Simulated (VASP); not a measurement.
# ZrHg (P4/mmm) in VASP: single point with r2SCAN

Aim: the single point of ZrHg with r2SCAN.

Program: VASP 6.6.1. These are calculated values, not measurements. Logs are shortened: lines on timing, memory, paths and dates and some standing lists are left out, and cuts for length are marked.

**1. Starting point**

The structure is tetragonal, space group P4/mmm (No. 123). Conventional cell: a = 3.147 Å, b = 3.147 Å, c = 4.170 Å, α = 90.00°, β = 90.00°, γ = 90.00°. Around Zr (site symmetry 4/mmm) lie 8 Hg at 3.05 Å and 4 Zr at 3.15 Å. Hg (site symmetry 4/mmm) has 8 Zr at 3.05 Å and 4 Hg at 3.15 Å as nearest neighbours.

**2. Single point, r2SCAN**

The input, POSCAR:

```
ZrHg
1.0
    3.1470000000      0.0000000000      0.0000000000
    0.0000000000      3.1470000000      0.0000000000
    0.0000000000      0.0000000000      4.1700000000
Zr Hg
1 1
Direct
    0.5000000000      0.5000000000      0.5000000000
    0.0000000000      0.0000000000      0.0000000000
```

The input, INCAR.step1:

```
SYSTEM = ZrHg
PREC = Accurate ; ENCUT = 520
ISMEAR = 0 ; SIGMA = 0.1
LREAL = .FALSE. ; LASPH = .TRUE.
NELM = 100 ; NBANDS = 19
GGA = PE ; ALGO = Normal
EDIFF = 1E-4 ; LWAVE = .TRUE.
LCHARG = .FALSE.
```

The input, INCAR.step2:

```
SYSTEM = ZrHg
PREC = Accurate ; ENCUT = 520
EDIFF = 1E-7 ; ISMEAR = 0
SIGMA = 0.1 ; LREAL = .FALSE.
LASPH = .TRUE. ; NELM = 100
ALGO = Normal ; ISIF = 2
LWAVE = .FALSE. ; LCHARG = .FALSE.
METAGGA = R2SCAN ; LMIXTAU = .TRUE.
NBANDS = 19 ; ISTART = 1
```

The input, KPOINTS:

```
regular mesh
0
G
  16 16 14
  0 0 0
```

Potentials or basis: VASP PAW PBE potentials, release 64 (Zr_sv, Hg).

Run with:

```
> cat potpaw_PBE.64/Zr_sv/POTCAR potpaw_PBE.64/Hg/POTCAR > POTCAR
> cp INCAR.step1 INCAR
> mpirun -np 1 vasp_std > vasp.out
> cp INCAR.step2 INCAR
> mpirun -np 1 vasp_std > vasp.out
```

OUTCAR:

```text
SYSTEM = ZrHg
   PREC = Accurate
   ENCUT = 520
   EDIFF = 1E-7
   ISMEAR = 0
   LREAL = .FALSE.
   LASPH = .TRUE.
   NELM = 100
   ISIF = 2
   METAGGA = R2SCAN
   ISTART = 1

 ion  position               nearest neighbor table
   1  0.500  0.500  0.500-   2 3.05   2 3.05   2 3.05   2 3.05   2 3.05   2 3.05   2 3.05   2 3.05

   2  0.000  0.000  0.000-   1 3.05   1 3.05   1 3.05   1 3.05   1 3.05   1 3.05   1 3.05   1 3.05

  LATTYP: Found a simple tetragonal cell.
 ALAT       =     3.1470000000
 C/A-ratio  =     1.3250714967

  Lattice vectors:

 A1 = (   3.1470000000,   0.0000000000,   0.0000000000)
 A2 = (   0.0000000000,   3.1470000000,   0.0000000000)
 A3 = (   0.0000000000,   0.0000000000,   4.1700000000)

Analysis of symmetry for initial positions (statically):
=====================================================================
 Subroutine PRICEL returns:
 Original cell was already a primitive cell.

 Routine SETGRP: Setting up the symmetry group for a
 simple tetragonal supercell.

 Subroutine GETGRP returns: Found 16 space group operations
 (whereof 16 operations were pure point group operations)
 out of a pool of 16 trial point group operations.

The static configuration has the point symmetry D_4h.

Analysis of symmetry for dynamics (positions and initial velocities):
=====================================================================
 Subroutine PRICEL returns:
 Original cell was already a primitive cell.

 Routine SETGRP: Setting up the symmetry group for a
 simple tetragonal supercell.

 Subroutine GETGRP returns: Found 16 space group operations
 (whereof 16 operations were pure point group operations)
 out of a pool of 16 trial point group operations.

The dynamic configuration has the point symmetry D_4h.

 Subroutine INISYM returns: Found 16 space group operations
 (whereof 16 operations are pure point group operations),
 and found     1 'primitive' translations

----------------------------------------------------------------------------------------

                                     Primitive cell

  volume of cell :      41.2980

  direct lattice vectors                    reciprocal lattice vectors
     3.147000000  0.000000000  0.000000000     0.317762949  0.000000000  0.000000000
     0.000000000  3.147000000  0.000000000     0.000000000  0.317762949  0.000000000
     0.000000000  0.000000000  4.170000000     0.000000000  0.000000000  0.239808153

  length of vectors
     3.147000000  3.147000000  4.170000000     0.317762949  0.317762949  0.239808153

  position of ions in fractional coordinates (direct lattice)
     0.500000000  0.500000000  0.500000000
     0.000000000  0.000000000  0.000000000

  ion indices of the primitive-cell ions
   primitive index   ion index
                 1           1
                 2           2

----------------------------------------------------------------------------------------

 KPOINTS: regular mesh

Automatic generation of k-mesh.
 Grid dimensions read from file:
 generate k-points for:   16   16   14

 Generating k-lattice:

  Cartesian coordinates                     Fractional coordinates (reciprocal lattice)
     0.019860184  0.000000000  0.000000000     0.062500000  0.000000000  0.000000000
     0.000000000  0.019860184  0.000000000     0.000000000  0.062500000  0.000000000
     0.000000000  0.000000000  0.017129154     0.000000000  0.000000000  0.071428571

  Length of vectors
     0.019860184  0.019860184  0.017129154

  Shift w.r.t. Gamma in fractional coordinates (k-lattice)
     0.000000000  0.000000000  0.000000000

 Subroutine IBZKPT returns following result:
 ===========================================

 Found    360 irreducible k-points:

 Following reciprocal coordinates:
            Coordinates               Weight
  0.000000  0.000000  0.000000      1.000000
  0.062500  0.000000  0.000000      4.000000
  0.125000  0.000000  0.000000      4.000000
  0.187500  0.000000  0.000000      4.000000
  0.250000  0.000000  0.000000      4.000000
  0.312500  0.000000  0.000000      4.000000
[... 16 lines left out ...]
  0.437500  0.125000  0.000000      8.000000
  0.500000  0.125000  0.000000      4.000000
 [... further k-points ...]
   k-points           NKPTS =    360   k-points in BZ     NKDIM =    360   number of bands    NBANDS=     19
   number of dos      NEDOS =    301   number of ions     NIONS =      2
   total plane-waves  NPLWV =  18432
   dimension x,y,z NGX =    24 NGY =   24 NGZ =   32
   dimension x,y,z NGXF=    48 NGYF=   48 NGZF=   64
   ions per type =               1   1
   NGX,Y,Z   is equivalent  to a cutoff of  12.68, 12.68, 12.76 a.u.
   NGXF,Y,Z  is equivalent  to a cutoff of  25.36, 25.36, 25.51 a.u.
 SYSTEM =  ZrHg
   PREC   = accura    normal or accurate (medium, high low for compatibility)
   ISTART =      1    job   : 0-new  1-cont  2-samecut
   ICHARG =      0    charge: 1-file 2-atom 10-const
   ISPIN  =      1    spin polarized calculation?
   LNONCOLLINEAR =      F non collinear calculations
   LSORBIT =      F    spin-orbit coupling
   LASPH  =      T    aspherical Exc in radial PAW
   ENCUT  =  520.0 eV  38.22 Ry    6.18 a.u.   5.85  5.85  7.75*2*pi/ulx,y,z
   NELM   =    100;   NELMIN=  2; NELMDL=  0     # of ELM steps
   EDIFF  = 0.1E-06   stopping-criterion for ELM
   LREAL  =      F    real-space projection
   EDIFFG = 0.1E-05   stopping-criterion for IOM
   NSW    =      0    number of steps for IOM
   IBRION =     -1    ionic relax: 0-MD 1-quasi-New 2-CG
   NFREE  =      0    steps in history (QN), initial steepest desc. (CG)
   ISIF   =      2    stress and relaxation
   ISYM   =      2    0-nonsym 1-usesym 2-fastsym
   POTIM  = 0.5000    time-step for ionic-motion
   TEBEG  =    0.0;   TEEND  =   0.0 temperature during run
   PSTRESS=    0.0 pullay stress
   NELECT =      24.0000    total number of electrons
   NUPDOWN=      -1.0000    fix difference up-down
   EMIN   =  10.00;   EMAX   =-10.00  energy-range for DOS
   EFERMI =   0.00;   METHOD = LEGACY
   ISMEAR =     0;   SIGMA  =   0.10  broadening in eV -4-tet -1-fermi 0-gaus
   EFERMI_NEDOS =   21; number of points for ismear=-14 and -15
   IALGO  =     38    algorithm
   IMIX   =      4    mixing-type and parameters
     AMIX     =   0.40;   BMIX     =  1.00
     AMIX_MAG =   1.60;   BMIX_MAG =  1.00
  volume/ion in A,a.u.               =      20.65       139.35
  Fermi-wavevector in a.u.,A,eV,Ry     =   1.366162  2.581671 25.393879  1.866397
  Thomas-Fermi vector in A             =   2.492326
   LORBIT       =      0    0 simple, 1 ext, 2 COOP (PROOUT), +10 PAW based schemes
   METAGGA = R2SCAN    functional components
   LHFCALC =     F    Hartree Fock is set to
   AEXX    =    0.0000 exact exchange contribution
   IVDW    =     0    specifies the selected vdW correction
   LEPSILON=     F    determine dielectric tensor
   LRPA    =     F    only Hartree local field effects (RPA)
 non-spin polarized calculation
 Gauss-broadening in eV      SIGMA  =   0.10
  energy-cutoff  :      520.00
  volume of cell :       41.30
 maximum number of plane-waves:      1144
 NGX is ok and might be reduce to    24
   NGX = 11   NGY = 11   NGZ = 15

 number of electron      24.0000000 magnetization

 Free energy of the ion-electron system (eV)
  ---------------------------------------------------
  ext. energy  EPLUGINS =         0.00000000
  ---------------------------------------------------
  free energy    TOTEN  =       -72.56297978 eV

  energy without entropy =      -72.55280069  energy(sigma->0) =      -72.55789023

 E-fermi :   7.2232     XC(G=0): -12.6096

 val. band max:        7.2202296623   @ k =   0.4375   0.1250   0.1429
 cond. band min:       7.2241960399   @ k =   0.3750   0.0000   0.3571
 fundamental gap:      0.0039663776
 Fermi energy:         7.2231558067

 k-point     1 :       0.0000    0.0000    0.0000
  band No.  band energies     occupation
      1     -43.4632      2.00000
      2     -20.9401      2.00000
      3     -20.4258      2.00000
      4     -20.4258      2.00000
      5      -2.1280      2.00000
      6      -1.5174      2.00000
[... 11 lines left out ...]
     18      15.4061      0.00000
     19      16.4411      0.00000

 k-point     2 :       0.0625    0.0000    0.0000
  band No.  band energies     occupation
      1     -43.4608      2.00000
      2     -20.9376      2.00000
      3     -20.4523      2.00000
      4     -20.4238      2.00000
      5      -2.0488      2.00000
      6      -1.4847      2.00000
[... 11 lines left out ...]
     18      15.6448      0.00000
     19      16.8039      0.00000

 k-point     3 :       0.1250    0.0000    0.0000
  band No.  band energies     occupation
      1     -43.4539      2.00000
      2     -20.9305      2.00000
      3     -20.5270      2.00000
      4     -20.4178      2.00000
      5      -1.8368      2.00000
      6      -1.3689      2.00000
[... 11 lines left out ...]
     18      16.2547      0.00000
     19      17.0796      0.00000

 k-point     4 :       0.1875    0.0000    0.0000
  band No.  band energies     occupation
      1     -43.4436      2.00000
      2     -20.9198      2.00000
      3     -20.6372      2.00000
      4     -20.4089      2.00000
      5      -1.6062      2.00000
      6      -1.0784      2.00000
[... 11 lines left out ...]
     18      17.0698      0.00000
     19      17.0850      0.00000

 k-point     5 :       0.2500    0.0000    0.0000
  band No.  band energies     occupation
      1     -43.4314      2.00000
      2     -20.9071      2.00000
      3     -20.7648      2.00000
      4     -20.3984      2.00000
      5      -1.4588      2.00000
      6      -0.8007      2.00000
[... 11 lines left out ...]
     18      16.8469      0.00000
     19      18.0585      0.00000

 k-point     6 :       0.3125    0.0000    0.0000
  band No.  band energies     occupation
      1     -43.4191      2.00000
      2     -20.8944      2.00000
      3     -20.8899      2.00000
      4     -20.3878      2.00000
      5      -1.3592      2.00000
      6      -0.6907      2.00000
[... 11 lines left out ...]
     18      16.4716      0.00000
     19      19.1408      0.00000

 k-point     7 :       0.3750    0.0000    0.0000
  band No.  band energies     occupation
      1     -43.4086      2.00000
      2     -20.9941      2.00000
      3     -20.8835      2.00000
      4     -20.3788      2.00000
      5      -1.2868      2.00000
      6      -0.7790      2.00000
[... 11 lines left out ...]
     18      15.9773      0.00000
     19      19.7418      0.00000

 k-point     8 :       0.4375    0.0000    0.0000
  band No.  band energies     occupation
      1     -43.4017      2.00000
      2     -21.0628      2.00000
      3     -20.8763      2.00000
      4     -20.3728      2.00000
      5      -1.2413      2.00000
      6      -0.8367      2.00000
[... 256 lines left out ...]
 k-point    20 :       0.2500    0.1250    0.0000
  band No.  band energies     occupation
      1     -43.4223      2.00000
      2     -20.8964      2.00000
      3     -20.7535      2.00000
      4     -20.4954      2.00000
      5      -1.1897      2.00000
      6      -0.7724      2.00000
[... 11 lines left out ...]
     18      15.3846      0.00000
     19      17.8692      0.00000

 k-point    21 :       0.3125    0.1250    0.0000
  band No.  band energies     occupation
      1     -43.4101      2.00000
      2     -20.8833      2.00000
      3     -20.8772      2.00000
      4     -20.4835      2.00000
      5      -1.1102      2.00000
      6      -0.7261      2.00000
[... 11 lines left out ...]
     18      15.7640      0.00000
     19      17.8717      0.00000

 k-point    22 :       0.3750    0.1250    0.0000
  band No.  band energies     occupation
      1     -43.3997      2.00000
      2     -20.9803      2.00000
      3     -20.8722      2.00000
      4     -20.4734      2.00000
      5      -1.0451      2.00000
      6      -0.8186      2.00000
[... 11 lines left out ...]
     18      16.0404      0.00000
     19      18.0205      0.00000

 k-point    23 :       0.4375    0.1250    0.0000
  band No.  band energies     occupation
      1     -43.3928      2.00000
      2     -21.0483      2.00000
      3     -20.8647      2.00000
      4     -20.4666      2.00000
      5      -1.0000      2.00000
      6      -0.8790      2.00000
[... 11 lines left out ...]
     18      17.0676      0.00000
     19      18.4017      0.00000

 k-point    24 :       0.5000    0.1250    0.0000
  band No.  band energies     occupation
      1     -43.3903      2.00000
      2     -21.0720      2.00000
      3     -20.8621      2.00000
      4     -20.4642      2.00000
      5      -0.9833      2.00000
      6      -0.8999      2.00000
[... 11 lines left out ...]
     18      18.1206      0.00000
     19      18.1826      0.00000

 [... further k-points ...]
[... 5 lines left out ...]
  --------------------------------------------------------------------------------------
  -------------------------------------------------------------------------------------
  Total        0.7883917      0.7883917      1.1409526      0.0000000      0.0000000      0.0000000
  in kB       30.5860273     30.5860273     44.2637955      0.0000000      0.0000000      0.0000000
  external PRESSURE =      35.1452834 kB  Pullay stress =       0.0000000 kB

 VOLUME and BASIS-vectors are now :
 -----------------------------------------------------------------------------
  energy-cutoff  :      520.00
  volume of cell :       41.30
      direct lattice vectors                 reciprocal lattice vectors
     3.147000000  0.000000000  0.000000000     0.317762949  0.000000000  0.000000000
     0.000000000  3.147000000  0.000000000     0.000000000  0.317762949  0.000000000
     0.000000000  0.000000000  4.170000000     0.000000000  0.000000000  0.239808153

 POSITION                                       TOTAL-FORCE (eV/Angst)
 -----------------------------------------------------------------------------------
      1.57350      1.57350      2.08500         0.000000      0.000000      0.000000
      0.00000      0.00000      0.00000         0.000000      0.000000      0.000000
 -----------------------------------------------------------------------------------
    total drift:                                0.000000      0.000000     -0.000000

  FREE ENERGIE OF THE ION-ELECTRON SYSTEM (eV)
  ---------------------------------------------------
  free  energy   TOTEN  =       -72.5629797799 eV

  energy  without entropy=      -72.5528006865  energy(sigma->0) =      -72.55789023
```

Wall time 7.6 min (1 thread of Intel Xeon Platinum 8259CL at 2.50GHz (Skylake/Cascade Lake), shared host); peak memory 0.4 GiB.

What came out:

- Free energy: -72.5630 eV
- Pressure: 3.5 GPa
- Band gap on the k mesh: none (metal or under the smearing width)

Stress tensor (GPa, compression positive):
```
3.06 0.00 0.00
0.00 3.06 0.00
0.00 0.00 4.43
```

Caveat: the PAW data sets were made with another functional, which shifts forces and pressure a little.
